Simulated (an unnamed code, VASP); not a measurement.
# BAs in two plane-wave programs

Aim: how closely do two programs agree when they are given the same cell, functional and k mesh?

Method: plane waves, with VASP 6.6.1 beside it; band structure at r2SCAN0 and band structure at HSE03, in the unnamed code.

## Step 1: The structure

Symmetry: F-43m, No. 216, cubic system. The conventional cell has a = 4.777 Å, b = 4.777 Å, c = 4.777 Å, α = 90.00°, β = 90.00°, γ = 90.00°. Nearest to B lie 4 As at 2.07 Å. As has 4 B at 2.07 Å nearest. Farther neighbours are not listed.

## Step 2: VASP: band structure, r2SCAN0

Levels along a path test the potential and the projectors away from the mesh points.

Lines of VASP's logs that name or quote its potential files are left out.

File INCAR:

```
SYSTEM = BAs
PREC = Accurate
ENCUT = 420
EDIFF = 1E-06
NELM = 100
ISMEAR = 0
SIGMA = 0.02
LREAL = .FALSE.
ALGO = Normal
LHFCALC = .TRUE.
AEXX = 0.25
METAGGA = R2SCAN
LASPH = .TRUE.
NBANDS = 10
PRECFOCK = Fast
HFRCUT = -1
LORBIT = 11
LWAVE = .FALSE.
LCHARG = .FALSE.
KPAR = 4
```

File POSCAR:

```
BAs
1.0
    0.0000000000      2.3885000000      2.3885000000
    2.3885000000      0.0000000000      2.3885000000
    2.3885000000      2.3885000000      0.0000000000
B As
1 1
Direct
    0.0000000000      0.0000000000      0.0000000000
    0.2500000000      0.2500000000      0.2500000000
```

File KPOINTS:

```
Automatic mesh
0
Gamma
5 5 5
0 0 0
```

File KPOINTS_OPT:

```
Line mode
6
Line-mode
Reciprocal
  0.00000000   0.00000000   0.00000000 GAMMA
  0.50000000   0.00000000   0.50000000 X

  0.50000000   0.00000000   0.50000000 X
  0.50000000   0.25000000   0.75000000 W

  0.50000000   0.25000000   0.75000000 W
  0.37500000   0.37500000   0.75000000 K

  0.37500000   0.37500000   0.75000000 K
  0.00000000   0.00000000   0.00000000 GAMMA

  0.00000000   0.00000000   0.00000000 GAMMA
  0.50000000   0.50000000   0.50000000 L

  0.50000000   0.50000000   0.50000000 L
  0.62500000   0.25000000   0.62500000 U

  0.62500000   0.25000000   0.62500000 U
  0.50000000   0.25000000   0.75000000 W

  0.50000000   0.25000000   0.75000000 W
  0.50000000   0.50000000   0.50000000 L

  0.50000000   0.50000000   0.50000000 L
  0.37500000   0.37500000   0.75000000 K

  0.62500000   0.25000000   0.62500000 U
  0.50000000   0.00000000   0.50000000 X
```

Potentials, in the order of the species: B and As (PBE family, release 64).

Command:

```console
$ mpirun -np 4 vasp_std
```

Numbers of over 12 decimals in the logs are rounded to 6 here.

Log:

```text
[banner, memory and clock lines left out]
running    4 mpi-ranks, on    1 nodes
 distrk:  each k-point on    1 cores,    4 groups
 distr:  one band on    1 cores,    1 groups

 POSCAR found type information on POSCAR B As
 POSCAR found :  2 types and       2 ions
|                                                                             |
|               ----> ADVICE to this user running VASP <----                  |
|                                                                             |
|     You enforced a specific xc type in the INCAR file but a different       |
|     [... a line on the potential file left out ...]
|     I HOPE YOU KNOW WHAT YOU ARE DOING!                                     |
|                                                                             |

 LDA part: xc-table for (None), standard interpolation
 found WAVECAR, reading the header
 POSCAR, INCAR and KPOINTS ok, starting setup
 FFT: planning ... GRIDC
 FFT: planning ... GRID_SOFT
 FFT: planning ... GRID
 HFRCUT set to (new)   9.334170
 reading WAVECAR
 the WAVECAR file was read successfully
 initial charge from wavefunction
 entering main loop
       N       E                     dE             d eps       ncg     rms          rms(c)
DAV:   1    -0.223493550352E+02   -0.22349E+02   -0.82004E-01   206   0.743E+00    0.285E+00
DAV:   2    -0.223523313610E+02   -0.29763E-02   -0.11190E-02   222   0.757E-01    0.191E+00
DAV:   3    -0.223509345936E+02    0.13968E-02   -0.34044E-03   220   0.320E-01    0.114E+00
DAV:   4    -0.223507852263E+02    0.14937E-03   -0.81756E-04   240   0.152E-01    0.676E-01
DAV:   5    -0.223507005861E+02    0.84640E-04   -0.41335E-05   222   0.431E-02    0.397E-01
DAV:   6    -0.223506540991E+02    0.46487E-04   -0.11443E-05   216   0.234E-02    0.227E-01
DAV:   7    -0.223506382288E+02    0.15870E-04   -0.89900E-06   230   0.171E-02    0.128E-01
DAV:   8    -0.223506330774E+02    0.51514E-05   -0.21702E-06   168   0.926E-03    0.721E-02
DAV:   9    -0.223506312308E+02    0.18466E-05   -0.43175E-07   112   0.544E-03    0.408E-02
DAV:  10    -0.223506305936E+02    0.63724E-06   -0.15630E-07   112   0.357E-03
   1 F= -.22350631E+02 E0= -.22350631E+02  d E =-.247607E-43
 Start KPOINTS_OPT (optional k-point list driver)
k-point batch [1-10\60]
       N       E                     dE             ncg
DAV:   1     0.110239200054E+03   -0.22512E+04      200
DAV:   2    -0.129137582880E+03   -0.23938E+03      300
DAV:   3    -0.141290061827E+03   -0.12152E+02      254
DAV:   4    -0.141377125989E+03   -0.87064E-01      256
DAV:   5    -0.141377866090E+03   -0.74010E-03      264
DAV:   6    -0.141377867486E+03   -0.13960E-05      250
DAV:   7    -0.141377867491E+03   -0.46757E-08      248
[...]
k-point batch [51-60\60]
       N       E                     dE             ncg
DAV:   1    -0.264946994008E+01   -0.32089E+04      200
DAV:   2    -0.209093378290E+03   -0.20644E+03      262
DAV:   3    -0.217662250578E+03   -0.85689E+01      258
DAV:   4    -0.217733230309E+03   -0.70980E-01      276
DAV:   5    -0.217733456449E+03   -0.22614E-03      268
DAV:   6    -0.217733456739E+03   -0.29068E-06      246
```

From OUTCAR (step 2):

```text
ion  position               nearest neighbor table
   1  0.000  0.000  0.000-   2 2.07   2 2.07   2 2.07   2 2.07
   2  0.250  0.250  0.250-   1 2.07   1 2.07   1 2.07   1 2.07

  LATTYP: Found a face centered cubic cell.
 ALAT       =     4.7770000000

 Subroutine GETGRP returns: Found 24 space group operations
 (whereof 24 operations were pure point group operations)

The static configuration has the point symmetry T_d .

 Found     10 irreducible k-points:

   k-points           NKPTS =     10   k-points in BZ     NKDIM =    125   number of bands    NBANDS=     10

   dimension x,y,z NGX =    24 NGY =   24 NGZ =   24
   dimension x,y,z NGXF=    48 NGYF=   48 NGZF=   48

   ENCUT  =  420.0 eV  30.87 Ry    5.56 a.u.   5.64  5.64  5.64*2*pi/ulx,y,z

   NELECT =       8.0000    total number of electrons

 k-points in reciprocal lattice and weights: Automatic mesh
   0.00000000  0.00000000  0.00000000       0.008
   0.20000000  0.00000000  0.00000000       0.064
   0.40000000  0.00000000  0.00000000       0.064
   0.20000000  0.20000000  0.00000000       0.048
   0.40000000  0.20000000  0.00000000       0.192
  -0.40000000  0.20000000  0.00000000       0.192
  -0.20000000  0.20000000  0.00000000       0.096
   0.40000000  0.40000000  0.00000000       0.048
  -0.40000000  0.40000000  0.00000000       0.096
  -0.40000000  0.40000000  0.20000000       0.192

  exchange ACFDT corr.  =         0.00000000  see jH, gK, PRB 81, 115126

 average (electrostatic) potential at core
       1 -24.4342       2 -47.8961

 E-fermi :   5.5230

 k-point     1 :       0.0000    0.0000    0.0000
  band No.  band energies     occupation
      1     -12.1857      2.00000
      2       5.3309      2.00000
      3       5.3309      2.00000
      4       5.3309      2.00000
      5      10.1998      0.00000
      6      10.1998      0.00000
      7      10.1998      0.00000
      8      12.1645      0.00000
      9      17.1799      0.00000
    ...

 k-point     2 :       0.2000    0.0000    0.0000
  band No.  band energies     occupation
      1     -11.4647      2.00000
      2       1.0836      2.00000
      3       4.3471      2.00000
      4       4.3471      2.00000
      5      10.2969      0.00000
      6      11.4667      0.00000
      7      11.4667      0.00000
      8      14.8150      0.00000
      9      18.5889      0.00000
    ...

 k-point     3 :       0.4000    0.0000    0.0000
  band No.  band energies     occupation
      1      -9.5326      2.00000
      2      -3.7396      2.00000
      3       3.3650      2.00000
      4       3.3650      2.00000
      5       9.8172      0.00000
      6      11.9368      0.00000
      7      11.9368      0.00000
      8      16.5503      0.00000
      9      19.9286      0.00000
    ...

  energy-cutoff  :      420.00
  volume of cell :       27.25
      direct lattice vectors                 reciprocal lattice vectors
     0.000000000  2.388500000  2.388500000    -0.209336404  0.209336404  0.209336404
     2.388500000  0.000000000  2.388500000     0.209336404 -0.209336404  0.209336404
     2.388500000  2.388500000  0.000000000     0.209336404  0.209336404 -0.209336404

 POSITION                                       TOTAL-FORCE (eV/Angst)
 -----------------------------------------------------------------------------------
      0.00000      0.00000      0.00000         0.000000      0.000000      0.000000
      1.19425      1.19425      1.19425        -0.000000     -0.000000     -0.000000
 -----------------------------------------------------------------------------------
    total drift:                                0.000000      0.000000      0.000001

  FREE ENERGIE OF THE ION-ELECTRON SYSTEM (eV)
  ---------------------------------------------------
  free  energy   TOTEN  =       -22.3506305936 eV

  energy  without entropy=      -22.3506305936  energy(sigma->0) =      -22.35063059

 total charge
# of ion       s       p       d       tot
------------------------------------------
    1        0.659   1.169   0.000   1.828
    2        1.186   1.728   0.094   3.007
--------------------------------------------------
tot          1.845   2.897   0.094   4.835

[... 3 further parts left out ...]
```

Spin-orbit coupling is off here; it would split degenerate levels, and it lifts a valence top of As p states by about 0.1 eV.

## Step 3: unnamed code: band structure, r2SCAN0

The unnamed code runs on its default PAW (the set named soft_2) files.

The same cell, functional, mesh and smearing now go to the unnamed code, which takes its cutoff from its data sets.

File input.yaml:

```yaml
crystal:
  lattice:
    - [0.0, 2.3885, 2.3885]
    - [2.3885, 0.0, 2.3885]
    - [2.3885, 2.3885, 0.0]
  atoms:
    - { symbol: B, position: [0.0, 0.0, 0.0] }
    - { symbol: As, position: [0.25, 0.25, 0.25] }
hamiltonian:
  xc: r2scan0
  pseudopotentials: { kind: paw }
kpoints:
  mp_grid: { grid: [5, 5, 5] }
  band_path:
    path:
      - [0.0, 0.0, 0.0]
      - [0.4, 0.0, 0.4]
      - [0.5, 0.0, 0.5]
      - [0.5, 0.2, 0.7]
      - [0.4, 0.35, 0.75]
      - [0.15, 0.15, 0.3]
      - [0.2, 0.2, 0.2]
      - [0.55, 0.4, 0.55]
      - [0.6, 0.25, 0.65]
      - [0.5, 0.25, 0.75]
      - [0.5, 0.5, 0.5]
      - [0.375, 0.375, 0.75]
      - [0.5, 0.0, 0.5]
    npoints: 1
scf:
  occupations: { method: gaussian, width: 0.02 }
  n_extra_bands: 7
output:
  forces: true
  stress: true
  eigenvalues: true
```

Command:

```console
$ dft run input.yaml --threads 4 --pin off --max-ram 9216MiB --backend cpu --events-out ev --progress --plain --runs-dir out
```

Log:

```text
Warning: output.stress: scf.convergence.dr2_threshold = 1e-7 eV (the SCF's general default) is looser than the 2e-10 eV advised for a printed stress (1e-10 eV for each atom of the cell: 2). What an SCF threshold leaves in a stress goes as its square root, and in the free energy as the threshold itself, and one threshold admits the most on a small cell: [figures from the program's tests cut] Set scf.convergence.dr2_threshold to 2e-10 eV or tighter. The threshold is an SCF's pass mark: one that does not reach it within its budget of iterations ends unconverged, or closes short of it on a stop that the run arms, and scf.convergence.dr2_threshold's page says what that costs each kind of run
Warning: output.stress: scf.exx.energy_threshold = 1e-6 eV is looser than the 2e-8 eV advised for a stress under a hybrid functional (1e-8 eV for each atom of the cell: 2). Every SCF of the exchange loop can meet its threshold on dr2 while the loop round them stops early: no threshold on dr2 bounds what that leaves in the stress. Set scf.exx.energy_threshold to 2e-8 eV or tighter. The threshold is the loop's pass mark: a loop that does not reach it within its budget of cycles ends unconverged, and scf.exx.energy_threshold's page has the law
scf.n_extra_bands = 7 over 9 filled bands (N_el = 18.0): the run solves 16 bands
Engine: dft, aarch64-unknown-linux-gnu
Pseudopotentials: kind: paw
Pseudopotential: B, paw, valence charge 3, recommended cutoff 500 eV (meta_gga), B.paw
Pseudopotential: As, paw, valence charge 15, recommended cutoff 500 eV (meta_gga), As.paw
Functional definition: r2SCAN0
  parameter a = 0.25
  parameter k0 = 0.174
  parameter k1 = 0.065
  parameter a1 = 4.9479
  exchange = (1 - a)*r2scan_x(k0 = k0, k1 = k1, a1 = a1) + a*exact_x
  correlation = r2scan_c
Crystal: 2 atoms, lattice volume = 27.252 Å³
Basis set: ecut = 500 eV, 701 PW (Γ), exchange–correlation on 100×100×100 points (64 copies of the dense FFT grid, shifted against one another)
Bands: 16, of which v1, the nominal top of the filled ones, is band 9 counted from 1 (8 counted from 0)
Symmetry: 24 space group operations
Space group: F-43m (ITA 216), of the structure as read, at distance tolerance 3.0e-5 Å
k-points: 10 of 125 (time reversal used)
Non-local potential: B, projectors of the file, l = 0: 2, l = 1: 2, l = 2: 1
Non-local potential: As, projectors of the file, l = 0: 2, l = 1: 2, l = 2: 3, l = 3: 1
PAW form: soft (Blöchl's): semilocal exchange-correlation on the pseudo side does not see the compensation charge
PAW frozen core: B, regenerated for the run's functional, and the local potential with it (the file was generated under x = pbe(κ = 0.804, μ = 0.219515), c = pbe(β = 0.066725))
PAW frozen core: As, regenerated for the run's functional, and the local potential with it (the file was generated under x = pbe(κ = 0.804, μ = 0.219515), c = pbe(β = 0.066725))
PAW one-centre angular grid: B, 302 points (default); XC on 160 Gauss nodes
PAW one-centre angular grid: As, 590 points (default); XC on 160 Gauss nodes
Initial density: superposition of atomic densities (neutral atoms: chi_scale 0, normalization atom), corrected by the library's trained network
Initial wavefunctions: pseudopotential atomic-orbital guess
Functional: x = r2scan, c = r2scan; τ floored in thin density (d = 2e-4 eV/Å³), warm-up for x = 0.75 r2scan + 0.25 exact, c = r2scan; τ floored in thin density (d = 2e-4 eV/Å³)
SCF iter   1: F=—  HF=-5021.259398 eV  |F-HF|=—  |Δ(HF+E_count)|=         —  Δρ=5.98e-3  dr2=1.00e-2  dr2_τ=9.85e-2  ethr=1.77e-3  ⟨swp⟩=9.3  Hψ=732  notcnv=0
preconditioner: auto → none  [insulator: Δε(μ)=1.337 eV  Ē_g=16.575 eV  σ=0.020 eV  W_gap=1.00  n_scr=8 (ndim 8)  ℏωp=20.1 eV  f_vac=0.000  D(μ)=0.00/eV (n_scr^D=0)]
iter 2 solved again at ethr=5.28e-6 eV; its pass at ethr=5.57e-5 eV (dr2=9.50e-4 eV) is discarded
SCF iter   2: F=—  HF=-5021.285604 eV  |F-HF|=—  |Δ(HF+E_count)|=   2.62e-2  Δρ=2.59e-3  dr2=9.53e-4  dr2_τ=1.00e-4  ethr=5.28e-6  ⟨swp⟩=2.0  Hψ=757  notcnv=0
SCF iter   3: F=—  HF=-5021.285739 eV  |F-HF|=—  |Δ(HF+E_count)|=   1.34e-4  Δρ=1.37e-3  dr2=2.43e-4  dr2_τ=3.39e-6  ethr=5.28e-6  ⟨swp⟩=2.0  Hψ=297  notcnv=0
SCF iter   4: F=-5021.285809 eV  HF=-5021.285804 eV  |F-HF|=4.45e-6  |Δ(HF+E_count)|=   6.59e-5  Δρ=3.96e-4  dr2=2.03e-5  dr2_τ=4.47e-7  ethr=1.35e-6  ⟨swp⟩=2.0  Hψ=260  notcnv=0
SCF 1 stopped early in 4 iterations: F = -5021.285809 eV  dr2 = 2.03e-5
  greatest PAW one-centre occupation: 0.999 electrons in one spin orbital (limit 2), on the As atom at site 1 (counted from 0), in its partial waves of l = 2
Initial density: handed on by an earlier stage of this run
Initial wavefunctions: those handed on with the density
Functional: x = 0.75 r2scan + 0.25 exact, c = r2scan; τ floored in thin density (d = 2e-4 eV/Å³)
Frozen-core exchange: fock
SCF iter   1: F=—  HF=-5020.486394 eV  |F-HF|=—  |Δ(HF+E_count)|=         —  Δρ=4.58e-3  dr2=2.63e-3  dr2_τ=1.13e-4  ethr=1.13e-6  ⟨swp⟩=5.5  Hψ=749  notcnv=0
preconditioner: auto → none  [insulator: Δε(μ)=2.574 eV  Ē_g=18.750 eV  σ=0.020 eV  W_gap=1.00  n_scr=8 (ndim 8)  ℏωp=20.1 eV  f_vac=0.002  D(μ)=0.00/eV (n_scr^D=0)]
SCF iter   2: F=—  HF=-5020.483566 eV  |F-HF|=—  |Δ(HF+E_count)|=   2.83e-3  Δρ=1.67e-3  dr2=5.57e-4  dr2_τ=3.70e-6  ethr=1.13e-6  ⟨swp⟩=4.0  Hψ=466  notcnv=0
SCF iter   3: F=—  HF=-5020.483557 eV  |F-HF|=—  |Δ(HF+E_count)|=   9.56e-6  Δρ=3.75e-4  dr2=2.22e-4  dr2_τ=6.36e-7  ethr=1.13e-6  ⟨swp⟩=3.0  Hψ=307  notcnv=0
SCF iter   4: F=—  HF=-5020.486255 eV  |F-HF|=—  |Δ(HF+E_count)|=   2.70e-3  Δρ=4.61e-4  dr2=2.12e-5  dr2_τ=5.35e-7  ethr=8.36e-8  ⟨swp⟩=4.0  Hψ=507  notcnv=0
SCF iter   5: F=—  HF=-5020.486238 eV  |F-HF|=—  |Δ(HF+E_count)|=   1.68e-5  Δρ=7.92e-5  dr2=3.72e-6  dr2_τ=1.37e-8  ethr=8.36e-8  ⟨swp⟩=3.0  Hψ=302  notcnv=0
SCF iter   6: F=-5020.486267 eV  HF=-5020.486268 eV  |F-HF|=7.43e-7  |Δ(HF+E_count)|=   2.96e-5  Δρ=4.46e-5  dr2=3.19e-7  dr2_τ=1.17e-8  ethr=4.46e-9  ⟨swp⟩=4.0  Hψ=429  notcnv=0
SCF 2 stopped early in 6 iterations: F = -5020.486267 eV  dr2 = 3.19e-7
hybrid outer 1: dexx = +3.001e-3 eV, tail = 1.88e-5 eV
Frozen-core exchange: fock
SCF iter   1: F=—  HF=-5020.486365 eV  |F-HF|=—  |Δ(HF+E_count)|=         —  Δρ=3.64e-5  dr2=1.51e-7  dr2_τ=6.72e-9  ethr=5.22e-7  ⟨swp⟩=2.9  Hψ=334  notcnv=0
preconditioner: auto → none  [insulator: Δε(μ)=2.615 eV  Ē_g=18.754 eV  σ=0.020 eV  W_gap=1.00  n_scr=8 (ndim 8)  ℏωp=20.1 eV  f_vac=0.002  D(μ)=0.00/eV (n_scr^D=0)]
SCF iter   2: F=—  HF=-5020.486365 eV  |F-HF|=—  |Δ(HF+E_count)|=   4.71e-7  Δρ=1.05e-5  dr2=9.27e-9  dr2_τ=1.24e-9  ethr=7.25e-10  ⟨swp⟩=4.0  Hψ=448  notcnv=0
SCF iter   3: F=-5020.486365 eV  HF=-5020.486365 eV  |F-HF|=2.02e-9  |Δ(HF+E_count)|=   2.63e-9  Δρ=4.29e-6  dr2=3.13e-9  dr2_τ=1.76e-10  ethr=4.33e-11  ⟨swp⟩=3.1  Hψ=357  notcnv=0
SCF 3 converged in 3 iterations: F = -5020.486365 eV  dr2 = 3.13e-9
  Residual-converged pass: ⟨swp⟩=2.0  Hψ=239  notcnv=0  max |occ|·‖R‖ = 2.2e-6 eV (tolerance 2.4e-6 eV)  dr2=3.13e-9  dr2_τ=1.76e-10  dr2_onsite=3.53e-10  max |Δocc| = 0.0e0
hybrid outer 2: dexx = +1.955e-7 eV, tail = 2.08e-8 eV, Δε = 2.38e-3 eV (about 1.30e-4 eV left of the loop's levels)
NSCF: frozen V_eff on 13 k-points
hybrid SCF converged: 2 outer / 9 inner (+4 warm-up), last move |dexx| = 1.95e-7 eV, tail = 2.08e-8 eV
Stability not checked: this state was not tested for a lower state beside it, because the functional holds exact exchange (a hybrid, or Hartree-Fock), whose exchange loop this test does not read (fock_operator; see scf.lower_state_search)
Free energy (F): -5020.486365 eV
Frozen-core exchange: fock
Harris-Foulkes:  -5020.486365 eV  (|F-HF|=2.02e-9)
Internal energy: -5020.486365 eV  (E = F + TS)
E sigma→0 (E₀):  -5020.486365 eV
Fermi energy:    11.686035 eV
--- Per-component energies (eV) ---
  E_band       = -272.762955
  E_kinetic    = 151.040237
  E_local      = -1694.353061  (includes V_loc(G=0)·N_el)
  E_nonlocal   = -658.319322
  E_hartree    = 941.930860
  E_xc         = -82.144035
  E_vxc        = -95.741156  (∫ρ·V_xc dr)
  E_exx        = -74.220755  (= α·E_x^exact, valence–valence)
  E_paw        = -1876.871449  (= ΣΔE_a)
  E_vpaw       = 285.326917  (= ΣTr[D̂ρ^β])
  E_aug_tail   = -0.000007  (compensation charges beyond the density's cutoff)
  E_vtau       = 3.862150  (kinetic-family band-sum trace: ∫τ·v_τ [+ j·A + Jᵃ·Aᵃ] dr)
  E_ewald      = -1725.774997
  E_core_change = -1.773835  (= ΣΔE_core)
  E_smearing   = -0.000000  (= −TS)
  E_closure    = -0.000000  (closes the sum)
  Σ components = -5020.486365   (vs F -5020.486365, Δ=0.00e0)
--- Forces (eV/Å), atoms counted from 1 ---
  atom   1  B      0.00000000    -0.00000000     0.00000000
  atom   2  As     0.00000000    -0.00000000     0.00000000
  max |Σ_I F_I| component: 5.27e-16 eV/Å
--- Stress (GPa, compression-positive) ---
       -1.469165       0.000000      -0.000000
        0.000000      -1.469165       0.000000
        0.000000       0.000000      -1.469165
  P = ⅓ Tr σ = -1.4692 GPa (-14.692 kbar)
--- Band table (eV; the first three rows and the last of 10) ---
  k-point 0: bands = [... 5 lower, -7.1601, 10.3786, 10.3786, 10.3786, 15.2387, 15.2387, 15.2387, 17.1678, ... 3 higher]
  k-point 1: bands = [... 5 lower, -6.4232, 6.1054, 9.3858, 9.3858, 15.3189, 16.5094, 16.5094, 19.8382, ... 3 higher]
  k-point 2: bands = [... 5 lower, -4.4900, 1.2825, 8.4041, 8.4041, 14.8407, 16.9811, 16.9811, 21.5704, ... 3 higher]
  k-point 9: bands = [... 5 lower, -2.8785, 1.5337, 4.1669, 5.6580, 16.6352, 17.5949, 18.4652, 22.5439, ... 3 higher]
```

It took 15 s on 4 threads of Arm Neoverse V2, shared host; peak memory 0.74 GiB; 52 s of CPU time.

[end of part 1 of 2]

[Lines on the potential files, build, host, timing and source positions are cut from VASP's logs without a mark.]

[Logs are printed without paths, hosts, clocks, repeated set-up lines and the standing remarks that a program may print on its own settings, such as how far it seeks lower states.]

[Hosts, paths, dates, database ids (printed as entryN), source tags and the programs' standing remarks are cut or masked in the printed files.]
